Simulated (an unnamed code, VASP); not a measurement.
# MoSe2 in two plane-wave programs, part 2 of 2

Wanted: the spread between two codes on one cell, functional and k mesh. Of the first pair: The structure shown is the start of the unnamed-code relaxation below; VASP solves that cell, so the two are compared at the walk's first step.

VASP 6.6.1 and the unnamed code.

So far: The structure; the unnamed code: relaxation, PBE; VASP: single point, PBE, start cell, pair 1.

## Step 3: VASP: single point, PBE, start cell, pair 1 (continued)

Level of this step: PBE, no spin polarisation; plane waves and PAW (Mo_sv, Se) (VASP).

Numbers of over 12 decimals in the logs are rounded to 6 here.

Parts of OUTCAR (step 3):

```text
ion  position               nearest neighbor table
   1  0.667  0.667  0.314-   3 2.56   3 2.56   3 2.56   2 2.57   2 2.57   2 2.57
   2  0.000  0.000  0.259-   1 2.57   1 2.57   1 2.57
   3  0.000  0.000  0.368-   1 2.56   1 2.56   1 2.56

  LATTYP: Found a hexagonal cell.
 ALAT       =     3.3943958558
 C/A-ratio  =     8.9616518792

 Subroutine GETGRP returns: Found  6 space group operations
 (whereof  6 operations were pure point group operations)

The static configuration has the point symmetry C_3v.

 Found     10 irreducible k-points:

   k-points           NKPTS =     10   k-points in BZ     NKDIM =     10   number of bands    NBANDS=     19

   dimension x,y,z NGX =    24 NGY =   24 NGZ =  200
   dimension x,y,z NGXF=    48 NGYF=   48 NGZF=  400

   ENCUT  =  400.0 eV  29.40 Ry    5.42 a.u.   5.54  5.54 49.61*2*pi/ulx,y,z

   NELECT =      26.0000    total number of electrons

 k-points in reciprocal lattice and weights: Automatic mesh
   0.00000000  0.00000000  0.00000000       0.016
   0.12500000  0.00000000  0.00000000       0.094
   0.25000000  0.00000000  0.00000000       0.094
   0.37500000 -0.00000000  0.00000000       0.094
   0.50000000  0.00000000  0.00000000       0.047
   0.25000000  0.12500000  0.00000000       0.094
   0.37500000  0.12500000  0.00000000       0.188
   0.50000000  0.12500000  0.00000000       0.188
   0.50000000  0.25000000  0.00000000       0.094
  -0.37500000  0.25000000  0.00000000       0.094

 dipolmoment           0.000000      0.000000      0.000336 electrons x Angstroem

 average (electrostatic) potential at core
       1 -84.7891       2 -61.1650       3 -61.1637

 E-fermi :  -2.4687

 k-point     1 :       0.0000    0.0000    0.0000
  band No.  band energies     occupation
    ...
      9      -5.3123      2.00000
     10      -4.6935      2.00000
     11      -4.3677      2.00000
     12      -4.3677      2.00000
     13      -3.1702      2.00000
     14      -0.4644      0.00000
     15      -0.4644      0.00000
     16      -0.2109      0.00000
     17      -0.2109      0.00000
     18       1.5058      0.00000
    ...

 k-point     2 :       0.1250    0.0000    0.0000
  band No.  band energies     occupation
    ...
      9      -5.3499      2.00000
     10      -5.1254      2.00000
     11      -4.6631      2.00000
     12      -4.0395      2.00000
     13      -3.2954      2.00000
     14      -0.8704      0.00000
     15      -0.8341      0.00000
     16      -0.4859      0.00000
     17      -0.1771      0.00000
     18       1.9826      0.00000
    ...

 k-point     3 :       0.2500    0.0000    0.0000
  band No.  band energies     occupation
    ...
      9      -6.2681      2.00000
     10      -5.2322      2.00000
     11      -4.6493      2.00000
     12      -4.3159      2.00000
     13      -3.7738      2.00000
     14      -1.2553      0.00000
     15      -1.0050      0.00000
     16      -0.7133      0.00000
     17       0.3234      0.00000
     18       2.7186      0.00000
    ...

  Total       -1.9373969     -1.9373967     -0.5706420     -0.0000000      0.0000000      0.0000000
  in kB      -10.2264052    -10.2264041     -3.0120914     -0.0000000      0.0000000      0.0000000
  external PRESSURE =      -7.8216336 kB  Pullay stress =       0.0000000 kB

  energy-cutoff  :      400.00
  volume of cell :      303.53
      direct lattice vectors                 reciprocal lattice vectors
     3.394396000  0.000000000  0.000000000     0.294603222 -0.170089259  0.000000000
     1.697198000  2.939633000  0.000000000     0.000000000  0.340178519  0.000000000
     0.000000000  0.000000000 30.419394000     0.000000000  0.000000000  0.032873765

 POSITION                                       TOTAL-FORCE (eV/Angst)
 -----------------------------------------------------------------------------------
      3.39440      1.95976      9.54388        -0.000000      0.000000     -0.080412
      0.00000      0.00000      7.88573         0.000000     -0.000000      0.176472
      0.00000      0.00000     11.19542         0.000000     -0.000000     -0.096060
 -----------------------------------------------------------------------------------
    total drift:                               -0.000000      0.000638      0.000006

  FREE ENERGIE OF THE ION-ELECTRON SYSTEM (eV)
  ---------------------------------------------------
  free  energy   TOTEN  =       -19.9493597061 eV

  energy  without entropy=      -19.9493595865  energy(sigma->0) =      -19.94935965

 vacuum level on the upper side and lower side of the slab         2.289         2.283

 total charge
# of ion       s       p       d       tot
------------------------------------------
    1        2.263   6.167   3.876  12.305
    2        1.476   2.309   0.055   3.840
    3        1.476   2.311   0.055   3.843
--------------------------------------------------
tot          5.215  10.786   3.986  19.988

[... 3 further parts left out ...]
```

This run has no spin polarisation, so a moment on Mo, if there is one, isn't seen.

## Step 4: Comparison

Known differences besides the potentials themselves: the unnamed code cuts the interaction across the vacuum, VASP repeats the sheet with a dipole correction (LDIPOL); the data sets hold 46 valence electrons in the unnamed code (on its default PAW (the set named soft_2) files) and 26 in VASP; the cutoff is 420 eV in the unnamed code and 400 eV in VASP. Total energies have different zeros and are not compared.

Forces (eV/Å; atoms numbered as in POSCAR):

```
atom       unnamed x, y, z          VASP x, y, z
 Mo1  0.000, 0.000, -0.080  0.000, 0.000, -0.080
 Se2   0.000, 0.000, 0.209   0.000, 0.000, 0.176
 Se3  0.000, 0.000, -0.130  0.000, 0.000, -0.096
```

The forces differ by 16 meV/Å r.m.s., which is 21.7 % of the r.m.s. force of 0.072 eV/Å (both taken over all components). Where the cell holds vacuum, a pressure given here is an average over it and none of the material.

## Step 5: unnamed code: relaxation, PBE

This run makes the geometry at which the two programs are then compared.

The structure compared here is the end of the unnamed-code relaxation.

This is the run of step 2 again, met here at its other cell.

## Step 6: VASP: single point, PBE, relaxed cell, pair 2

The same cell, functional, mesh and smearing now go to VASP, with its own data sets.

INCAR reads:

```
SYSTEM = MoSe2
PREC = Accurate
ENCUT = 400
EDIFF = 1E-06
NELM = 120
ISMEAR = -1
SIGMA = 0.05
LREAL = .FALSE.
ALGO = Normal
GGA = PE
NBANDS = 19
LASPH = .TRUE.
LORBIT = 11
LWAVE = .FALSE.
LCHARG = .FALSE.
ISIF = 2
LDIPOL = .TRUE.
IDIPOL = 3
DIPOL = 0.5 0.5 0.314
LVHAR = .TRUE.
GGA_COMPAT = .FALSE.
EFERMI = MIDGAP
NELMDL = -8
```

POSCAR reads:

```
MoSe2
1.0
    3.3198952863      0.0000000000      0.0000000000
    1.6599476432      2.8751136558      0.0000000000
    0.0000000000      0.0000000000     30.4193936620
Mo Se
1 2
Direct
    0.6666666667      0.6666666667      0.3136710924
    0.0000000000      0.0000000000      0.2588076317
    0.0000000000      0.0000000000      0.3685337190
```

KPOINTS reads:

```
Automatic mesh
0
Gamma
8 8 1
0 0 0
```

PAW data sets: Mo_sv and Se (PBE family, release 64).

Command:

```
$ mpirun -np 1 vasp_std
```

What it wrote:

```text
[... set-up lines as in an earlier step ...]
 entering main loop
       N       E                     dE             d eps       ncg     rms          rms(c)
DAV:   1     0.129670245414E+03    0.12967E+03   -0.11524E+04   540   0.829E+02
DAV:   2    -0.984093360026E+01   -0.13951E+03   -0.13569E+03   555   0.186E+02
DAV:   3    -0.209210039780E+02   -0.11080E+02   -0.11037E+02   530   0.500E+01
DAV:   4    -0.210335721962E+02   -0.11257E+00   -0.11231E+00   464   0.562E+00
[...]
DAV:  24    -0.199868705503E+02   -0.25797E-05   -0.60254E-08   317   0.102E-03    0.206E-04
DAV:  25    -0.199868715974E+02   -0.10472E-05   -0.10480E-08   261   0.384E-04    0.899E-05
DAV:  26    -0.199868719926E+02   -0.39521E-06   -0.49316E-09   247   0.249E-04
   1 F= -.19986872E+02 E0= -.19986872E+02  d E =-.177046E-07
```

Parts of OUTCAR (step 6):

```text
  Total       -0.0286676     -0.0286676     -0.0002778     -0.0000000      0.0000000      0.0000000
  in kB       -0.1581874     -0.1581874     -0.0015328     -0.0000000      0.0000000      0.0000000
  external PRESSURE =      -0.1059692 kB  Pullay stress =       0.0000000 kB

 POSITION                                       TOTAL-FORCE (eV/Angst)
 -----------------------------------------------------------------------------------
      3.31990      1.91674      9.54168         0.000000      0.000000      0.000000
      0.00000      0.00000      7.87277        -0.000000     -0.000000     -0.036511
      0.00000      0.00000     11.21057        -0.000000     -0.000000      0.036511
 -----------------------------------------------------------------------------------
    total drift:                               -0.000000     -0.000000      0.020196

  FREE ENERGIE OF THE ION-ELECTRON SYSTEM (eV)
  ---------------------------------------------------
  free  energy   TOTEN  =       -19.9868719926 eV

  energy  without entropy=      -19.9868719749  energy(sigma->0) =      -19.98687198

[... 1 part as in an earlier step ...]

[... 2 further parts left out ...]
[key lines of the parts left out:]
E-fermi :  -2.2167
```

## Step 7: Side by side

What differs besides the data sets and the points named for the pairs above, as far as they apply: the data sets hold 46 valence electrons in the unnamed code (on its default PAW (the set named soft_2) files) and 26 in VASP. Total energies have different zeros and are not compared.

Compared:

```
              quantity  unnamed  VASP  difference
gap on the k mesh (eV)   1.693  1.694      -0.001
```

The largest component of a force difference here is 37 meV/Å. A gap on the mesh is an upper bound, since the band edges may lie between its points. Where the cell holds vacuum, a pressure given here is an average over it and none of the material.

## Step 8: Outcome

| Quantity | Value |
| --- | --- |
| r.m.s. force difference (single point, PBE, start cell, pair 1) | 16 meV/Å |
| r.m.s. force difference (single point, PBE, relaxed cell, pair 2) | 17 meV/Å |

What this shows: The r.m.s. force difference is 17 meV/Å (single point, PBE, relaxed cell, pair 2), beyond the 12 meV/Å picked in this series as the mark of a large difference. The data sets hold unlike numbers of valence electrons (46 in the unnamed code and 26 in VASP), so part of the differences may come from the potentials. What causes the difference of the single point, PBE, start cell, pair 1 pair stays open here. What causes the difference of the single point, PBE, relaxed cell, pair 2 pair stays open here. Such differences can come from data sets, numerical settings and the points named under the comparisons, not from the functional's error against experiment.

[Lines on the potential files, build, host, timing and source positions are cut from VASP's logs without a mark.]

[Logs are printed without paths, hosts, clocks, repeated set-up lines and the standing remarks that a program may print on its own settings, such as how far it seeks lower states.]

[Hosts, paths, dates, database ids (printed as entryN), source tags and the programs' standing remarks are cut or masked in the printed files.]

[VASP runs that did not converge can be left out without a line of their own.]
